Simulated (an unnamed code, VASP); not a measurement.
## LiHg in two plane-wave programs

One calculation is typed for both programs; each brings its own data sets. How far apart do they land? The cell is taken from a series of runs on this material, whose earlier steps may have relaxed, scaled, displaced or heated it; both programs get it as it stands.

Main program and level: unnamed code; plane waves, with VASP 6.6.1 beside it; PBEsol.

## Step 1: Starting point

The structure is cubic, space group Pm-3m (No. 221). The conventional cell has a = 3.258 Å, b = 3.258 Å, c = 3.258 Å, α = 90.00°, β = 90.00°, γ = 90.00°. Li has 8 Hg at 2.82 Å nearest. Hg has 8 Li at 2.82 Å nearest. Farther neighbours are not listed.

## Step 2: VASP: relaxation of cell and atoms, PBEsol

The relaxed volume is the usual yardstick between codes: in a stiff, nearly cubic crystal its relative difference is about their pressure difference at one cell divided by the bulk modulus.

Lines of VASP's logs that name or quote its potential files are left out.

INCAR reads:

```
SYSTEM = LiHg
  PREC = Accurate
  ENCUT = 600
  EDIFF = 1E-6
  ISMEAR = 1
  SIGMA = 0.2
  LREAL = .False.
  LASPH = .True.
  NELM = 80
  ALGO = Fast
  ISIF = 3
  LWAVE = .False.
  LCHARG = .False.
  GGA = PS
  IBRION = 2
  NSW = 80
  EDIFFG = -0.001
```

POSCAR reads:

```
LiHg
1.0
    3.2582753632      0.0000000000      0.0000000000
    0.0000000000      3.2582753632      0.0000000000
    0.0000000000      0.0000000000      3.2582753632
Li Hg
1 1
Direct
    0.0000000000      0.0000000000      0.0000000000
    0.5000000000      0.5000000000      0.5000000000
```

KPOINTS reads:

```
regular mesh
0
Gamma
  12 12 12
  0 0 0
```

PAW data sets: Li_sv and Hg (PBE family, release 64).

Launch:

```console
mpirun -np 1 vasp_std > vasp.out
```

Numbers of over 12 decimals in the logs are rounded to 6 here.

The program printed:

```text
[banner, memory and clock lines left out]
POSCAR found type information on POSCAR LiHg
 POSCAR found :  2 types and       2 ions
|                                                                             |
|                                                                             |
|     You enforced a specific xc type in the INCAR file but a different       |
|     [... a line on the potential file left out ...]
|     I HOPE YOU KNOW WHAT YOU ARE DOING!                                     |
|                                                                             |

 LDA part: xc-table for (Slater+PW92), standard interpolation
 POSCAR, INCAR and KPOINTS ok, starting setup
 FFT: planning ... GRIDC
 FFT: planning ... GRID_SOFT
 FFT: planning ... GRID
 WAVECAR not read
 entering main loop
N       E                     dE             d eps       ncg     rms          rms(c)
DAV:   1     0.909877677027E+02    0.90988E+02   -0.73138E+03  1848   0.143E+03
DAV:   2    -0.125267295755E+01   -0.92240E+02   -0.85537E+02  1920   0.299E+02
DAV:   3    -0.366984301989E+01   -0.24172E+01   -0.23965E+01  2325   0.513E+01
DAV:   4    -0.373331964416E+01   -0.63477E-01   -0.63396E-01  2514   0.683E+00
DAV:   5    -0.373410466941E+01   -0.78503E-03   -0.78501E-03  2361   0.683E-01    0.340E+00
RMM:   6    -0.340796139478E+01    0.32614E+00   -0.79421E-01  1879   0.881E+00    0.240E+00
RMM:   7    -0.338885113685E+01    0.19110E-01   -0.73482E-02  2084   0.167E+00    0.143E+00
RMM:   8    -0.338361364172E+01    0.52375E-02   -0.86720E-03  2137   0.121E+00    0.904E-02
RMM:   9    -0.338368644841E+01   -0.72807E-04   -0.26377E-03  2253   0.403E-01    0.546E-02
RMM:  10    -0.338378580071E+01   -0.99352E-04   -0.97150E-04  2276   0.283E-01    0.493E-02
RMM:  11    -0.338383699331E+01   -0.51193E-04   -0.50858E-04  2372   0.163E-01    0.307E-02
RMM:  12    -0.338386724510E+01   -0.30252E-04   -0.23453E-04  2345   0.100E-01    0.632E-03
RMM:  13    -0.338388276479E+01   -0.15520E-04   -0.10725E-04  1968   0.629E-02    0.190E-03
RMM:  14    -0.338388960877E+01   -0.68440E-05   -0.48630E-05  1861   0.424E-02    0.246E-03
RMM:  15    -0.338389264664E+01   -0.30379E-05   -0.21066E-05  1573   0.287E-02    0.262E-03
RMM:  16    -0.338389397825E+01   -0.13316E-05   -0.94162E-06  1492   0.215E-02    0.270E-03
RMM:  17    -0.338389456249E+01   -0.58424E-06   -0.43890E-06  1412   0.170E-02
   1 F= -.33838946E+01 E0= -.33844315E+01  d E =-.338389E+01
       N       E                     dE             d eps       ncg     rms          rms(c)
DAV:   1    -0.338400059674E+01   -0.10662E-03   -0.18305E-03  2097   0.571E-01    0.716E-02
RMM:   2    -0.338390751099E+01    0.93086E-04   -0.23831E-04  1880   0.185E-01    0.229E-02
RMM:   3    -0.338390312596E+01    0.43850E-05   -0.20755E-05  1893   0.379E-02    0.188E-02
RMM:   4    -0.338390186060E+01    0.12654E-05   -0.21804E-06  1379   0.179E-02    0.172E-03
RMM:   5    -0.338390179917E+01    0.61434E-07   -0.92978E-07  1166   0.977E-03
   2 F= -.33839018E+01 E0= -.33844374E+01  d E =-.723668E-05
[... lines that VASP prints between these steps are left out, but for these:]
 reached required accuracy - stopping structural energy minimisation
```

Hardware: 1 MPI rank of an x86-64 processor (model not recorded), shared host.

From OUTCAR (step 2):

```text
 ion  position               nearest neighbor table
   1  0.000  0.000  0.000-   2 2.82   2 2.82   2 2.82   2 2.82   2 2.82   2 2.82   2 2.82   2 2.82

   2  0.500  0.500  0.500-   1 2.82   1 2.82   1 2.82   1 2.82   1 2.82   1 2.82   1 2.82   1 2.82

----------------------------------------------------------------------------------------

  volume of cell :      34.5910

  direct lattice vectors                    reciprocal lattice vectors
     3.258275363  0.000000000  0.000000000     0.306910831  0.000000000  0.000000000
     0.000000000  3.258275363  0.000000000     0.000000000  0.306910831  0.000000000
     0.000000000  0.000000000  3.258275363     0.000000000  0.000000000  0.306910831

 Following reciprocal coordinates:
            Coordinates               Weight
  0.000000  0.000000  0.000000      1.000000
  0.083333  0.000000  0.000000      6.000000
  0.166667  0.000000  0.000000      6.000000
  0.250000  0.000000  0.000000      6.000000
  0.333333  0.000000  0.000000      6.000000
  0.416667  0.000000  0.000000      6.000000
  0.500000  0.000000  0.000000      3.000000
  0.083333  0.083333  0.000000     12.000000
  0.166667  0.083333  0.000000     24.000000
  0.250000  0.083333  0.000000     24.000000
  0.333333  0.083333  0.000000     24.000000
  0.416667  0.083333  0.000000     24.000000
  0.500000  0.083333  0.000000     12.000000
  0.166667  0.166667  0.000000     12.000000
  0.250000  0.166667  0.000000     24.000000
  0.333333  0.166667  0.000000     24.000000
  0.416667  0.166667  0.000000     24.000000
  0.500000  0.166667  0.000000     12.000000
  0.250000  0.250000  0.000000     12.000000
  0.333333  0.250000  0.000000     24.000000
  0.416667  0.250000  0.000000     24.000000
  0.500000  0.250000  0.000000     12.000000
  0.333333  0.333333  0.000000     12.000000
  0.416667  0.333333  0.000000     24.000000
 [... further k-points ...]
   k-points           NKPTS =     84   k-points in BZ     NKDIM =     84   number of bands    NBANDS=     11
[...]
band No.  band energies     occupation
      1     -42.5813      2.00000
      2      -5.2212      2.00000
      3      -4.9586      2.00000
      4      -4.9302      2.00000
      5      -3.8106      2.00000
      6      -3.7792      2.00000
      7      -3.7689      2.00000
      8       7.5047      0.00000
      9       7.8473      0.00000
     10       8.5667      0.00000
     11      13.6473      0.00000

 k-point     9 :       0.1667    0.0833    0.0000
  band No.  band energies     occupation
      1     -42.5805      2.00000
      2      -5.0870      2.00000
      3      -4.9216      2.00000
      4      -4.6532      2.00000
      5      -3.8982      2.00000
      6      -3.8629      2.00000
      7      -3.7646      2.00000
      8       6.1068     -0.00000
      9       8.1179      0.00000
     10       9.0022      0.00000
     11      13.6324      0.00000

 k-point    10 :       0.2500    0.0833    0.0000
  band No.  band energies     occupation
      1     -42.5796      2.00000
      2      -5.0167      2.00000
      3      -4.8868      2.00000
      4      -4.1149      2.00000
      5      -3.9789      2.00000
      6      -3.9421      2.00000
      7      -3.7530      2.00000
      8       4.4282     -0.00000
      9       8.7298      0.00000
     10       9.6952      0.00000
     11      13.4741      0.00000

 k-point    11 :       0.3333    0.0833    0.0000
  band No.  band energies     occupation
      1     -42.5787      2.00000
      2      -4.9665      2.00000
      3      -4.8513      2.00000
      4      -4.1542      2.00000
      5      -4.0909      2.00000
      6      -3.7413      2.00000
      7      -3.1699      2.00000
      8       2.7875      2.06851
      9       9.5169      0.00000
     10      10.6094      0.00000
     11      13.1244      0.00000

 [... further k-points ...]

------------------------ aborting loop because EDIFF is reached ----------------------------------------

  FORCE on cell =-STRESS in cart. coord.  units (eV):
  Direction    XX          YY          ZZ          XY          YZ          ZX
  --------------------------------------------------------------------------------------
  augment    53.57184    53.57184    53.57184     0.00000    -0.00000    -0.00000
  -------------------------------------------------------------------------------------
  Total        0.0007160      0.0007160      0.0007160      0.0000000      0.0000000      0.0000000
  in kB        0.0331381      0.0331381      0.0331381      0.0000000      0.0000000      0.0000000
  external PRESSURE =       0.0331381 kB  Pullay stress =       0.0000000 kB

 VOLUME and BASIS-vectors are now :
 -----------------------------------------------------------------------------
  energy-cutoff  :      600.00
  volume of cell :       34.62
      direct lattice vectors                 reciprocal lattice vectors
     3.259125162 -0.000000000  0.000000000     0.306830806  0.000000000  0.000000000
    -0.000000000  3.259125162  0.000000000     0.000000000  0.306830806  0.000000000
    -0.000000000 -0.000000000  3.259125162    -0.000000000 -0.000000000  0.306830806

 POSITION                                       TOTAL-FORCE (eV/Angst)
 -----------------------------------------------------------------------------------
      0.00000      0.00000      0.00000         0.000000      0.000000      0.000000
      1.62956      1.62956      1.62956        -0.000000     -0.000000      0.000000
 -----------------------------------------------------------------------------------
    total drift:                                0.000000      0.000000      0.000000

  FREE ENERGIE OF THE ION-ELECTRON SYSTEM (eV)
  ---------------------------------------------------
  free  energy   TOTEN  =        -3.3839017992 eV

  energy  without entropy=       -3.3855085523  energy(sigma->0) =       -3.38443738

 reached required accuracy - stopping structural energy minimisation

[... 13 further parts left out ...]
```

CONTCAR:

```
LiHg
   1.00000000000000
     3.2591251620917103   -0.0000000000000000    0.0000000000000000
    -0.0000000000000000    3.2591251620917103    0.0000000000000000
    -0.0000000000000000   -0.0000000000000000    3.2591251620917103
  Li              Hg
     1     1
Direct
     0.0000000000000000    0.0000000000000000    0.0000000000000000
     0.5000000000000000    0.5000000000000000    0.5000000000000000
```

## Step 3: unnamed code: relaxation of cell and atoms, PBEsol

The unnamed code runs on its PAW soft_1 files.

The same cell, functional, mesh and smearing now go to the unnamed code, which takes its cutoff from its data sets.

input.yaml reads:

```yaml
crystal:
  lattice:
    - [3.2582753632, 0.0, 0.0]
    - [0.0, 3.2582753632, 0.0]
    - [0.0, 0.0, 3.2582753632]
  atoms:
    - { symbol: Li, position: [0.0, 0.0, 0.0] }
    - { symbol: Hg, position: [0.5, 0.5, 0.5] }
kpoints:
  mp_grid: { grid: [12, 12, 12] }
hamiltonian:
  xc: pbesol
  pseudopotentials: { kind: paw, paw: { folder: soft_1 }, xc_functional: pbe }
scf:
  occupations: { method: methfessel_paxton, width: 0.2 }
output:
  forces: true
  stress: true
  eigenvalues: true
relax:
  adjacent_minimum: "off"
  f_tol: 0.001
  max_steps: 60
  cell: { stress_tol: 0.01 }
```

Launch:

```console
dft run input.yaml --threads 4 --pin off --max-ram 10240MiB --backend cpu --events-out ev --progress --plain --runs-dir out
```

The program printed:

```text
Engine: dft, aarch64-unknown-linux-gnu
Pseudopotentials: kind: paw
Pseudopotential: Li, paw, valence charge 3, recommended cutoff 420 eV (normal), soft_1/Li.paw
Pseudopotential: Hg, paw, valence charge 20, recommended cutoff 420 eV (normal), soft_1/Hg.paw
Functional definition: PBEsol
  exchange = pbesol_x
  correlation = pbesol_c
Crystal: 2 atoms, lattice volume = 34.591 Å³
Basis set: ecut = 420 eV, 691 PW (Γ), exchange–correlation on 48×48×48 points (8 copies of the dense FFT grid, shifted against one another)
Bands: 16, of which v1, the nominal top of the filled ones, is band 12 counted from 1 (11 counted from 0)
Symmetry: 48 space group operations
Space group: Pm-3m (ITA 221), of the structure as read, at distance tolerance 3.3e-5 Å
k-points: 84 of 1728
Non-local potential: Li, projectors of the file, l = 0: 3, l = 1: 2, l = 2: 1
Non-local potential: Hg, projectors of the file, l = 0: 3, l = 1: 2, l = 2: 2, l = 3: 1
PAW form: soft (Blöchl's): semilocal exchange-correlation on the pseudo side does not see the compensation charge
PAW frozen core: Hg, regenerated for the run's functional, and the local potential with it (the file was generated under x = pbe(κ = 0.804, μ = 0.219515), c = pbe(β = 0.066725))
PAW one-centre angular grid: Li, 110 points (default); XC on 64 Gauss nodes
PAW one-centre angular grid: Hg, 590 points (default); XC on 64 Gauss nodes
Initial density: superposition of atomic densities (chi_scale 0.1, normalization cell, long waves kept (reshape's long-wave potential 0.00 eV rms))
Initial wavefunctions: pseudopotential atomic-orbital guess
Functional: x = pbesol(κ = 0.804, μ = 0.123457), c = pbesol(β = 0.046)
SCF iter   1: F=—  HF=-13874.393263 eV  |F-HF|=—  |Δ(HF+E_count)|=         —  Δρ=5.32e-2  dr2=1.69e0  ethr=3.10e-3  ⟨swp⟩=4.2  Hψ=5804  notcnv=0
preconditioner: auto → none  [metal: Δε(μ)=0.029 eV  Ē_g=11.908 eV  σ=0.200 eV  W_gap=0.12  n_scr=6 (ndim 8)  ℏωp=22.8 eV  f_vac=0.000  D(μ)=0.58/eV (n_scr^D=0)  sad-step TF]
SCF iter   2: F=—  HF=-13873.987175 eV  |F-HF|=—  |Δ(HF+E_count)|=   4.06e-1  S|Δr|=    0.00e0  Δρ=2.65e-2  dr2=4.40e-1  ethr=3.10e-3  ⟨swp⟩=2.3  Hψ=2491  notcnv=0  defer=29
SCF iter   3: F=—  HF=-13873.814120 eV  |F-HF|=—  |Δ(HF+E_count)|=   1.73e-1  S|Δr|=    0.00e0  Δρ=2.74e-3  dr2=3.17e-3  ethr=1.91e-3  ⟨swp⟩=2.2  Hψ=2147  notcnv=0  defer=29
SCF iter   4: F=—  HF=-13873.816568 eV  |F-HF|=—  |Δ(HF+E_count)|=   2.45e-3  S|Δr|=    0.00e0  Δρ=1.74e-3  dr2=1.17e-3  ethr=1.38e-5  ⟨swp⟩=2.5  Hψ=2678  notcnv=0  defer=29
SCF iter   5: F=—  HF=-13873.816314 eV  |F-HF|=—  |Δ(HF+E_count)|=   2.54e-4  S|Δr|=    0.00e0  Δρ=1.08e-4  dr2=4.76e-6  ethr=5.09e-6  ⟨swp⟩=2.1  Hψ=1857  notcnv=0  defer=29
SCF iter   6: F=—  HF=-13873.816319 eV  |F-HF|=—  |Δ(HF+E_count)|=   4.98e-6  S|Δr|=    0.00e0  Δρ=2.54e-5  dr2=3.93e-7  ethr=2.07e-8  ⟨swp⟩=2.0  Hψ=2130  notcnv=0  defer=29
SCF iter   7: F=-13873.816319 eV  HF=-13873.816319 eV  |F-HF|=6.56e-9  |Δ(HF+E_count)|=   1.76e-7  S|Δr|=    0.00e0  Δρ=4.00e-6  dr2=9.15e-9  ethr=4.35e-10  ⟨swp⟩=6.6  Hψ=5705  notcnv=0
SCF 1 converged in 7 iterations: F = -13873.816319 eV  dr2 = 9.15e-9
  greatest PAW one-centre occupation: 1.000 electrons in one spin orbital (limit 2), on the Hg atom at site 1 (counted from 0), in its partial waves of l = 0
relax step   1: F+E_penalty+E_count = -13873.81631913 eV  Δ(F+E_penalty+E_count) = +0.000e0 eV  max|allowed force component| = 1.183e-29 eV/Å  Δτ_max = 0.0000 Å  P = -0.026 GPa  Ω = 34.591 Å³  (7 SCF iters, dr2 threshold 1.00e-7 eV, accepted)
[...]
relax step   2: F+E_penalty+E_count = -13873.81632674 eV  Δ(F+E_penalty+E_count) = -7.605e-6 eV  max|allowed force component| = 1.703e-29 eV/Å  Δτ_max = 0.0000 Å  P = +0.009 GPa  Ω = 34.560 Å³  energy of the carried Pulay correction = +5.984e-6 eV  (4 SCF iters, dr2 threshold 1.73e-9 eV, accepted)
[...]
relax step   3: F+E_penalty+E_count = -13873.81632398 eV  Δ(F+E_penalty+E_count) = +2.759e-6 eV  max|allowed force component| = 4.648e-29 eV/Å  Δτ_max = 0.0000 Å  P = +0.009 GPa  Ω = 34.560 Å³  stress off target by 9.33e-3 GPa  SCF on the basis re-selected at this cell (its energy is not comparable with the rows above)  (5 SCF iters)
basis re-selected at this cell: Δ(F+E_penalty+E_count) = +2.759e-6 eV, ΔP = +0.000 GPa vs the last step (what re-selecting the basis moved, of the pressure what is left beyond the Pulay correction that the steps carried, after the strain that the cell walked since its last selection, with what the two solves' SCF thresholds leave and, on support functions, any second-order correction that the steps lacked; it is no m [...]
SCF converged after 5 iterations
Stability not checked: this state was not tested for a lower state beside it, because cold or Methfessel-Paxton smearing, or corrected tetrahedra, fill the levels in a way that the test cannot read (fill_not_monotonic; see scf.lower_state_search)
Free energy (F): -13873.816324 eV
Harris-Foulkes:  -13873.816324 eV  (|F-HF|=1.82e-12)
Internal energy: -13873.817920 eV  (E = F + TS)
E sigma→0 (E₀):  -13873.816723 eV
Entropy (-TS):   0.001596 eV (0.798 meV/atom)
Fermi energy:    11.498423 eV
--- Per-component energies (eV) ---
  E_band       = -524.028666
  E_kinetic    = 592.309830
  E_local      = -2954.421407  (includes V_loc(G=0)·N_el)
  E_nonlocal   = 65.585553
  E_hartree    = 1253.742468
  E_xc         = -218.715096
  E_vxc        = -261.766832  (∫ρ·V_xc dr)
  E_paw        = -9834.924361  (= ΣΔE_a)
  E_vpaw       = -473.221400  (= ΣTr[D̂ρ^β])
  E_aug_tail   = 0.000665  (compensation charges beyond the density's cutoff)
  E_ewald      = -2777.724282
  E_core_change = 0.328710  (= ΣΔE_core)
  E_smearing   = 0.001596  (= −TS)
  E_closure    = -0.000000  (closes the sum)
  Σ components = -13873.816324   (vs F -13873.816324, Δ=0.00e0)
--- Forces (eV/Å), atoms counted from 1 ---
  atom   1  Li    -0.00000000    -0.00000000     0.00000000
  atom   2  Hg     0.00000000     0.00000000     0.00000000
  max |Σ_I F_I| component: 9.22e-29 eV/Å
--- Stress (GPa, compression-positive) ---
        0.009329       0.000000       0.000000
        0.000000       0.009329       0.000000
        0.000000       0.000000       0.009329
  P = ⅓ Tr σ = 0.0093 GPa (0.093 kbar)
--- Band table (eV; the first three rows and the last of 84) ---
  k-point 0: bands = [... 8 lower, 4.7437, 4.7437, 4.7437, 16.7008, 16.7008, 16.7008, 21.9150, 21.9150]
  k-point 1: bands = [... 8 lower, 4.7103, 4.7103, 4.7466, 15.9847, 16.8522, 16.8522, 21.8899, 22.4126]
  k-point 2: bands = [... 8 lower, 4.6209, 4.6209, 4.7545, 14.4871, 17.2945, 17.2945, 21.8178, 22.6328]
  k-point 83: bands = [... 8 lower, 5.2384, 5.2384, 12.7343, 13.9063, 13.9063, 13.9063, 16.7769, 16.7769]
--- Relaxed structure (2 steps of the walk, 2 accepted, 1 SCFs on fresh bases) ---
  F+E_penalty+E_count = -13873.81632398 eV   max|allowed force component| = 4.648e-29 eV/Å   (the final SCF, on the basis selected at the relaxed cell)
  cell:  # Å, volume = 34.5604 Å³
    - [3.257315, 0, 0.0]
    - [0, 3.257315, 0.0]
    - [0.0, 0.0, 3.257315]
  atoms:
    - { symbol: Li, position: [0, 0.0, 0] }
    - { symbol: Hg, position: [0.500000, 0.500000, 0.500000] }
```

Wall time 2 s (4 threads of Arm Neoverse V2, shared host); peak memory 0.34 GiB.

The column dr2 measures how far the density is from self-consistency, as an energy; F and HF (Harris–Foulkes) agree once it is small.

## Step 4: Side by side

Known differences besides the potentials themselves: the data sets hold 23 valence electrons in the unnamed code (on its PAW soft_1 files) and 15 in VASP; the cutoff is 420 eV in the unnamed code and 600 eV in VASP; the unnamed code makes its cores anew for this functional, VASP keeps those of its PBE data sets; the unnamed code adds a Pulay correction to the stress that steers its cell, VASP none. Total energies have different zeros and are not compared.

Both answers:

| quantity | unnamed code | VASP | difference |
| --- | --- | --- | --- |
| volume (Å³) | 34.56 | 34.62 | -0.17 % |
| edge a after relaxation, in the typed setting (Å) | 3.257 | 3.259 | -0.06 % |

## Step 5: Summary of results

| Quantity | Value |
| --- | --- |
| difference in volume (relaxation of cell and atoms, PBEsol) | -0.17 % |

**Reading.** The difference in volume is -0.17 % (relaxation of cell and atoms, PBEsol), within the 1.2 % picked in this series as the mark of a large difference, as far as the stopping tolerances let one tell. The data sets hold unlike numbers of valence electrons (23 in the unnamed code and 15 in VASP), so part of the differences may come from the potentials. Such differences can come from data sets, numerical settings and the points named under the comparisons, not from the functional's error against experiment.

[Lines on the potential files, build, host, timing and source positions are cut from VASP's logs without a mark.]

[Logs are printed without paths, hosts, clocks, repeated set-up lines and the standing remarks that a program may print on its own settings, such as how far it seeks lower states.]

[Hosts, paths, dates, database ids (printed as entryN), source tags and the programs' standing remarks are cut or masked in the printed files.]

[VASP runs that did not converge can be left out without a line of their own.]
